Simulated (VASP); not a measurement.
# LaGdCl2O2 (P4mm) in VASP: single point with PBEsol+U

Aim: the single point of LaGdCl2O2 with PBEsol+U.

Program: VASP 6.6.1. These are calculated values, not measurements. Logs are shortened: lines on timing, memory, paths and dates and some standing lists are left out, and cuts for length are marked.

## (1) The cell of the first run

Symmetry: P4mm, No. 99, tetragonal system. Conventional cell: a = 3.997 Å, b = 3.997 Å, c = 6.744 Å, α = 90.00°, β = 90.00°, γ = 90.00°. Cl (site symmetry 4mm) has 2 La at 3.07 to 3.67 Å and 4 Gd at 3.12 Å and 4 O at 3.15 Å and 8 Cl at 3.31 to 4.00 Å within 4.0 Å. Cl (site symmetry 4mm) has 2 Gd at 3.05 to 3.70 Å and 4 La at 3.13 Å and 4 O at 3.27 Å and 8 Cl at 3.31 to 4.00 Å within 4.0 Å. Within 3.2 Å of Gd (site symmetry 4mm) lie 4 O at 2.29 Å and 5 Cl at 3.05 to 3.12 Å. La (site symmetry 4mm) has 4 O at 2.35 Å and 5 Cl at 3.07 to 3.13 Å within 3.2 Å. O (site symmetry 2mm) has 2 Gd at 2.29 Å and 2 La at 2.35 Å and 4 O at 2.83 Å within 3.0 Å.

## (2) Single point, PBEsol+U, collinear spin, ferromagnetic start

Input file INCAR:

```
SYSTEM = LaGdCl2O2
ALGO = Normal ; EDIFF = 1E-6
ENCUT = 520 ; GGA = PS
ISIF = 2 ; ISMEAR = 0
ISPIN = 2 ; LASPH = .True.
LCHARG = .False. ; LDAU = .True.
LDAUJ = 0 0 0 0 ; LDAUL = -1 3 -1 -1
LDAUPRINT = 1 ; LDAUTYPE = 2
LDAUU = 0 6 0 0 ; LMAXMIX = 6
LORBIT = 11 ; LREAL = .False.
LWAVE = .False. ; MAGMOM = 0 0 7.54 0 0 0
NBANDS = 40 ; NELM = 150
PREC = Accurate ; SIGMA = 0.02
```

Input file KPOINTS:

```
k-points
0
Gamma
  6 6 4
  0 0 0
```

Input file POSCAR:

```
LaGdCl2O2
1.0
    3.9969678321      0.0000000000      0.0000000000
    0.0000000000      3.9969678321      0.0000000000
    0.0000000000      0.0000000000      6.7438032563
Cl Gd La O
2 1 1 2
Direct
    0.0000000000      0.0000000000      0.6323240734
    0.5000000000      0.5000000000      0.3763265239
    0.5000000000      0.5000000000      0.8279612832
    0.0000000000      0.0000000000      0.1764819720
    0.5000000000      0.0000000000      0.9927525737
    0.0000000000      0.5000000000      0.9927525737
```

Potentials or basis: VASP PAW PBE potentials, release 64 (Cl, Gd, La, O).

Started as:

```console
$ cat potpaw_PBE.64/Cl/POTCAR potpaw_PBE.64/Gd/POTCAR potpaw_PBE.64/La/POTCAR potpaw_PBE.64/O/POTCAR > POTCAR
$ mpirun -np 1 vasp_std > vasp.out
```

OUTCAR:

```text
SYSTEM = LaGdCl2O2
   EDIFF = 1E-6
   ENCUT = 520
   GGA = PS
   ISIF = 2
   ISMEAR = 0
   ISPIN = 2
   LASPH = .True.
   LORBIT = 11
   LREAL = .False.
   NELM = 150
   PREC = Accurate

 ion  position               nearest neighbor table
   1  0.000  0.000  0.632-   4 3.07
   2  0.500  0.500  0.376-   3 3.05   4 3.13   4 3.13   4 3.13   4 3.13
   3  0.500  0.500  0.828-   5 2.29   6 2.29   5 2.29   6 2.29   2 3.05
   4  0.000  0.000  0.176-   5 2.35   6 2.35   6 2.35   5 2.35   1 3.07   2 3.13   2 3.13   2 3.13
                             2 3.13
   5  0.500  0.000  0.993-   3 2.29   3 2.29   4 2.35   4 2.35
   6  0.000  0.500  0.993-   3 2.29   3 2.29   4 2.35   4 2.35

  LATTYP: Found a simple tetragonal cell.
 ALAT       =     3.9969678321
 C/A-ratio  =     1.6872298051

  Lattice vectors:

 A1 = (   3.9969678321,   0.0000000000,   0.0000000000)
 A2 = (   0.0000000000,   3.9969678321,   0.0000000000)
 A3 = (   0.0000000000,   0.0000000000,   6.7438032563)

Analysis of symmetry for initial positions (statically):
=====================================================================
 Subroutine PRICEL returns:
 Original cell was already a primitive cell.

 Routine SETGRP: Setting up the symmetry group for a
 simple tetragonal supercell.

 Subroutine GETGRP returns: Found  8 space group operations
 (whereof  8 operations were pure point group operations)
 out of a pool of 16 trial point group operations.

The static configuration has the point symmetry C_4v.

Analysis of symmetry for dynamics (positions and initial velocities):
=====================================================================
 Subroutine PRICEL returns:
 Original cell was already a primitive cell.

 Routine SETGRP: Setting up the symmetry group for a
 simple tetragonal supercell.

 Subroutine GETGRP returns: Found  8 space group operations
 (whereof  8 operations were pure point group operations)
 out of a pool of 16 trial point group operations.

The dynamic configuration has the point symmetry C_4v.

Analysis of structural, dynamic, and magnetic symmetry:
=====================================================================
 Subroutine PRICEL returns:
 Original cell was already a primitive cell.

 Routine SETGRP: Setting up the symmetry group for a
 simple tetragonal supercell.

 Subroutine GETGRP returns: Found  8 space group operations
 (whereof  8 operations were pure point group operations)
 out of a pool of 16 trial point group operations.

The overall configuration has the point symmetry C_4v.

 Subroutine INISYM returns: Found  8 space group operations
 (whereof  8 operations are pure point group operations),
 and found     1 'primitive' translations

[... 153 lines left out ...]
  0.0006  0.0000  0.9921  0.0000  0.0000 -0.0000 -0.0000
 -0.0000  0.0000  0.0000  0.9934  0.0000 -0.0000  0.0000
  0.0000  0.0000  0.0000  0.0000  0.9921 -0.0000 -0.0006
  0.0000 -0.0000 -0.0000 -0.0000 -0.0000  0.9963 -0.0000
 -0.0000 -0.0000 -0.0000  0.0000 -0.0006 -0.0000  0.9941

spin component  2

  0.0087 -0.0000  0.0011  0.0000 -0.0000  0.0000  0.0000
 -0.0000  0.0060 -0.0000  0.0000  0.0000 -0.0000 -0.0000
  0.0011 -0.0000  0.0039 -0.0000 -0.0000  0.0000 -0.0000
  0.0000  0.0000 -0.0000  0.0073 -0.0000  0.0000  0.0000
 -0.0000  0.0000 -0.0000 -0.0000  0.0039  0.0000 -0.0011
  0.0000 -0.0000  0.0000  0.0000  0.0000  0.0145  0.0000
  0.0000 -0.0000 -0.0000  0.0000 -0.0011  0.0000  0.0087

 occupancies and eigenvectors

  o =  0.0037  v =  0.0000  0.0000  0.0000  0.0000  0.0000  0.0000  0.0000 -0.0000  0.0000 -0.0000  0.0000 -0.9753 -0.0000 -0.2211      0.0000  0.0000  0.0000  0.0000  0.0000  0.0000  0.0000  0.0000  0.0000  0.0000  0.0000  0.0000  0.0000  0.0000
  o =  0.0037  v =  0.0000  0.0000  0.0000  0.0000  0.0000  0.0000  0.0000 -0.2211  0.0000  0.9753  0.0000 -0.0000 -0.0000  0.0000      0.0000  0.0000  0.0000  0.0000  0.0000  0.0000  0.0000  0.0000  0.0000  0.0000  0.0000  0.0000  0.0000  0.0000
  o =  0.0060  v =  0.0000  0.0000  0.0000  0.0000  0.0000  0.0000  0.0000  0.0000  1.0000 -0.0000  0.0000  0.0000  0.0000  0.0000      0.0000  0.0000  0.0000  0.0000  0.0000  0.0000  0.0000  0.0000  0.0000  0.0000  0.0000  0.0000  0.0000  0.0000
  o =  0.0073  v =  0.0000  0.0000  0.0000  0.0000  0.0000  0.0000  0.0000  0.0000  0.0000  0.0000 -1.0000  0.0000  0.0000  0.0000      0.0000  0.0000  0.0000  0.0000  0.0000  0.0000  0.0000  0.0000  0.0000  0.0000  0.0000  0.0000  0.0000  0.0000
  o =  0.0089  v =  0.0000  0.0000  0.0000  0.0000  0.0000  0.0000  0.0000 -0.9753  0.0000 -0.2211 -0.0000  0.0000  0.0000 -0.0000      0.0000  0.0000  0.0000  0.0000  0.0000  0.0000  0.0000  0.0000  0.0000  0.0000  0.0000  0.0000  0.0000  0.0000
  o =  0.0089  v =  0.0000  0.0000  0.0000  0.0000  0.0000  0.0000  0.0000  0.0000  0.0000  0.0000 -0.0000  0.2211  0.0000 -0.9753      0.0000  0.0000  0.0000  0.0000  0.0000  0.0000  0.0000  0.0000  0.0000  0.0000  0.0000  0.0000  0.0000  0.0000
  o =  0.0145  v =  0.0000  0.0000  0.0000  0.0000  0.0000  0.0000  0.0000 -0.0000 -0.0000  0.0000  0.0000  0.0000  1.0000 -0.0000      0.0000  0.0000  0.0000  0.0000  0.0000  0.0000  0.0000  0.0000  0.0000  0.0000  0.0000  0.0000  0.0000  0.0000
  o =  0.9919  v =  0.2549  0.0000 -0.9670  0.0000 -0.0000 -0.0000  0.0000  0.0000  0.0000  0.0000  0.0000  0.0000  0.0000  0.0000      0.0000  0.0000  0.0000  0.0000  0.0000  0.0000  0.0000  0.0000  0.0000  0.0000  0.0000  0.0000  0.0000  0.0000
  o =  0.9919  v =  0.0000  0.0000 -0.0000 -0.0000  0.9670 -0.0000  0.2549  0.0000  0.0000  0.0000  0.0000  0.0000  0.0000  0.0000      0.0000  0.0000  0.0000  0.0000  0.0000  0.0000  0.0000  0.0000  0.0000  0.0000  0.0000  0.0000  0.0000  0.0000
  o =  0.9931  v =  0.0000  1.0000 -0.0000 -0.0000 -0.0000  0.0000 -0.0000  0.0000  0.0000  0.0000  0.0000  0.0000  0.0000  0.0000      0.0000  0.0000  0.0000  0.0000  0.0000  0.0000  0.0000  0.0000  0.0000  0.0000  0.0000  0.0000  0.0000  0.0000
  o =  0.9934  v =  0.0000  0.0000  0.0000  1.0000  0.0000  0.0000  0.0000  0.0000  0.0000  0.0000  0.0000  0.0000  0.0000  0.0000      0.0000  0.0000  0.0000  0.0000  0.0000  0.0000  0.0000  0.0000  0.0000  0.0000  0.0000  0.0000  0.0000  0.0000
  o =  0.9943  v =  0.0000  0.0000  0.0000 -0.0000 -0.2549  0.0000  0.9670  0.0000  0.0000  0.0000  0.0000  0.0000  0.0000  0.0000      0.0000  0.0000  0.0000  0.0000  0.0000  0.0000  0.0000  0.0000  0.0000  0.0000  0.0000  0.0000  0.0000  0.0000
  o =  0.9943  v = -0.9670  0.0000 -0.2549  0.0000 -0.0000 -0.0000  0.0000  0.0000  0.0000  0.0000  0.0000  0.0000  0.0000  0.0000      0.0000  0.0000  0.0000  0.0000  0.0000  0.0000  0.0000  0.0000  0.0000  0.0000  0.0000  0.0000  0.0000  0.0000
  o =  0.9963  v =  0.0000 -0.0000 -0.0000 -0.0000  0.0000  1.0000 -0.0000  0.0000  0.0000  0.0000  0.0000  0.0000  0.0000  0.0000      0.0000  0.0000  0.0000  0.0000  0.0000  0.0000  0.0000  0.0000  0.0000  0.0000  0.0000  0.0000  0.0000  0.0000

 number of electron      54.9999973 magnetization       7.0000950

 Free energy of the ion-electron system (eV)
  ---------------------------------------------------
  ext. energy  EPLUGINS =         0.00000000
  ---------------------------------------------------
  free energy    TOTEN  =       -50.38390182 eV

  energy without entropy =      -50.38390182  energy(sigma->0) =      -50.38390182

 E-fermi :   3.8432     XC(G=0): -10.6465

 val. band max:        3.7205628443   @ k =   0.0000   0.0000   0.0000
 cond. band min:       7.8046889519   @ k =   0.0000   0.0000   0.0000
 fundamental gap:      4.0841261076
 Fermi energy:         3.8431955069

 spin component 1

 k-point     1 :       0.0000    0.0000    0.0000
  band No.  band energies     occupation
      1     -38.9834      1.00000
      2     -25.8515      1.00000
      3     -16.7241      1.00000
      4     -16.3281      1.00000
      5     -16.3281      1.00000
      6     -12.5049      1.00000
[... 2009 lines left out ...]
     38       9.8136      0.00000
     39       9.9873      0.00000

 [... further k-points ...]

 [bands above 39 left out]

------------------------ aborting loop because EDIFF is reached ----------------------------------------

  FORCE on cell =-STRESS in cart. coord.  units (eV):
  Direction    XX          YY          ZZ          XY          YZ          ZX
  --------------------------------------------------------------------------------------
  -------------------------------------------------------------------------------------
  Total        0.1063823      0.1063823      0.1158822      0.0000000      0.0000000      0.0000000
  in kB        1.5820260      1.5820260      1.7233003      0.0000000      0.0000000      0.0000000
  external PRESSURE =       1.6291174 kB  Pullay stress =       0.0000000 kB

 VOLUME and BASIS-vectors are now :
 -----------------------------------------------------------------------------
  energy-cutoff  :      520.00
  volume of cell :      107.74
      direct lattice vectors                 reciprocal lattice vectors
     3.996967832  0.000000000  0.000000000     0.250189654  0.000000000  0.000000000
     0.000000000  3.996967832  0.000000000     0.000000000  0.250189654  0.000000000
     0.000000000  0.000000000  6.743803256     0.000000000  0.000000000  0.148284278

 POSITION                                       TOTAL-FORCE (eV/Angst)
 -----------------------------------------------------------------------------------
      0.00000      0.00000      4.26427        -0.000000     -0.000000     -0.002550
      1.99848      1.99848      2.53787         0.000000     -0.000000     -0.004248
      1.99848      1.99848      5.58361         0.000000      0.000000     -0.037990
      0.00000      0.00000      1.19016         0.000000     -0.000000     -0.005652
      1.99848      0.00000      6.69493         0.000000     -0.000000      0.025220
      0.00000      1.99848      6.69493        -0.000000     -0.000000      0.025220
 -----------------------------------------------------------------------------------
    total drift:                                0.000000      0.000000     -0.005665

  FREE ENERGIE OF THE ION-ELECTRON SYSTEM (eV)
  ---------------------------------------------------
  free  energy   TOTEN  =       -50.3839018198 eV

  energy  without entropy=      -50.3839018198  energy(sigma->0) =      -50.38390182

 total charge

# of ion       s       p       d       f       tot
--------------------------------------------------
    1        1.586   3.535   0.000   0.000   5.121
    2        1.586   3.538   0.000   0.000   5.124
    3        2.022   5.623   0.472   7.000  15.116
    4        2.036   5.670   0.669   0.246   8.621
    5        1.560   3.476   0.000   0.000   5.036
    6        1.560   3.476   0.000   0.000   5.036
--------------------------------------------------
tot         10.350  25.318   1.141   7.245  44.055

 magnetization (x)

# of ion       s       p       d       f       tot
--------------------------------------------------
    1       -0.000  -0.008   0.000   0.000  -0.008
    2       -0.000  -0.004   0.000   0.000  -0.004
    3       -0.006  -0.079   0.041   6.897   6.853
    4        0.000  -0.000  -0.001   0.001  -0.000
    5       -0.002  -0.017   0.000   0.000  -0.019
    6       -0.002  -0.017   0.000   0.000  -0.019
--------------------------------------------------
tot         -0.010  -0.126   0.040   6.898   6.803
```

It took 10 min on 1 thread of AMD EPYC 7R43 (Zen 3), shared host; peak memory 0.37 GiB.

What came out:

| Item | Value |
| --- | --- |
| Free energy | -50.3839 eV |
| Pressure | 0.2 GPa |
| Largest force | 0.038 eV/Å |
| Band gap on the k mesh | 4.08 eV |
| Net moment | 7.00 μB per cell |
| Site moments | Cl -0.01, -0.00; Gd +6.85; La -0.00; O -0.02 μB |
| Valence electrons inside the program's atomic spheres | Cl 5.12; Gd 15.12; La 8.62; O 5.04 |

Forces on the atoms (eV/Å):
```
Cl   0.000  0.000 -0.003
Cl   0.000  0.000 -0.004
Gd   0.000  0.000 -0.038
La   0.000  0.000 -0.006
O    0.000  0.000  0.025
O    0.000  0.000  0.025
```

Eigenvalues of the final occupation matrices:
| site | spin | trace | eigenvalues |
| --- | --- | --- | --- |
| site 3 f | 1 | 6.96 | 0.99 0.99 0.99 0.99 0.99 0.99 1.00 |
| site 3 f | 2 | 0.05 | 0.00 0.00 0.01 0.01 0.01 0.01 0.01 |

Caveat: the PAW data sets were made with another functional, which shifts forces and pressure a little; spin-orbit coupling is left out, which moves the levels of the heavy elements; a cell with one magnetic atom can't hold antiferromagnetic order, which such compounds often take.
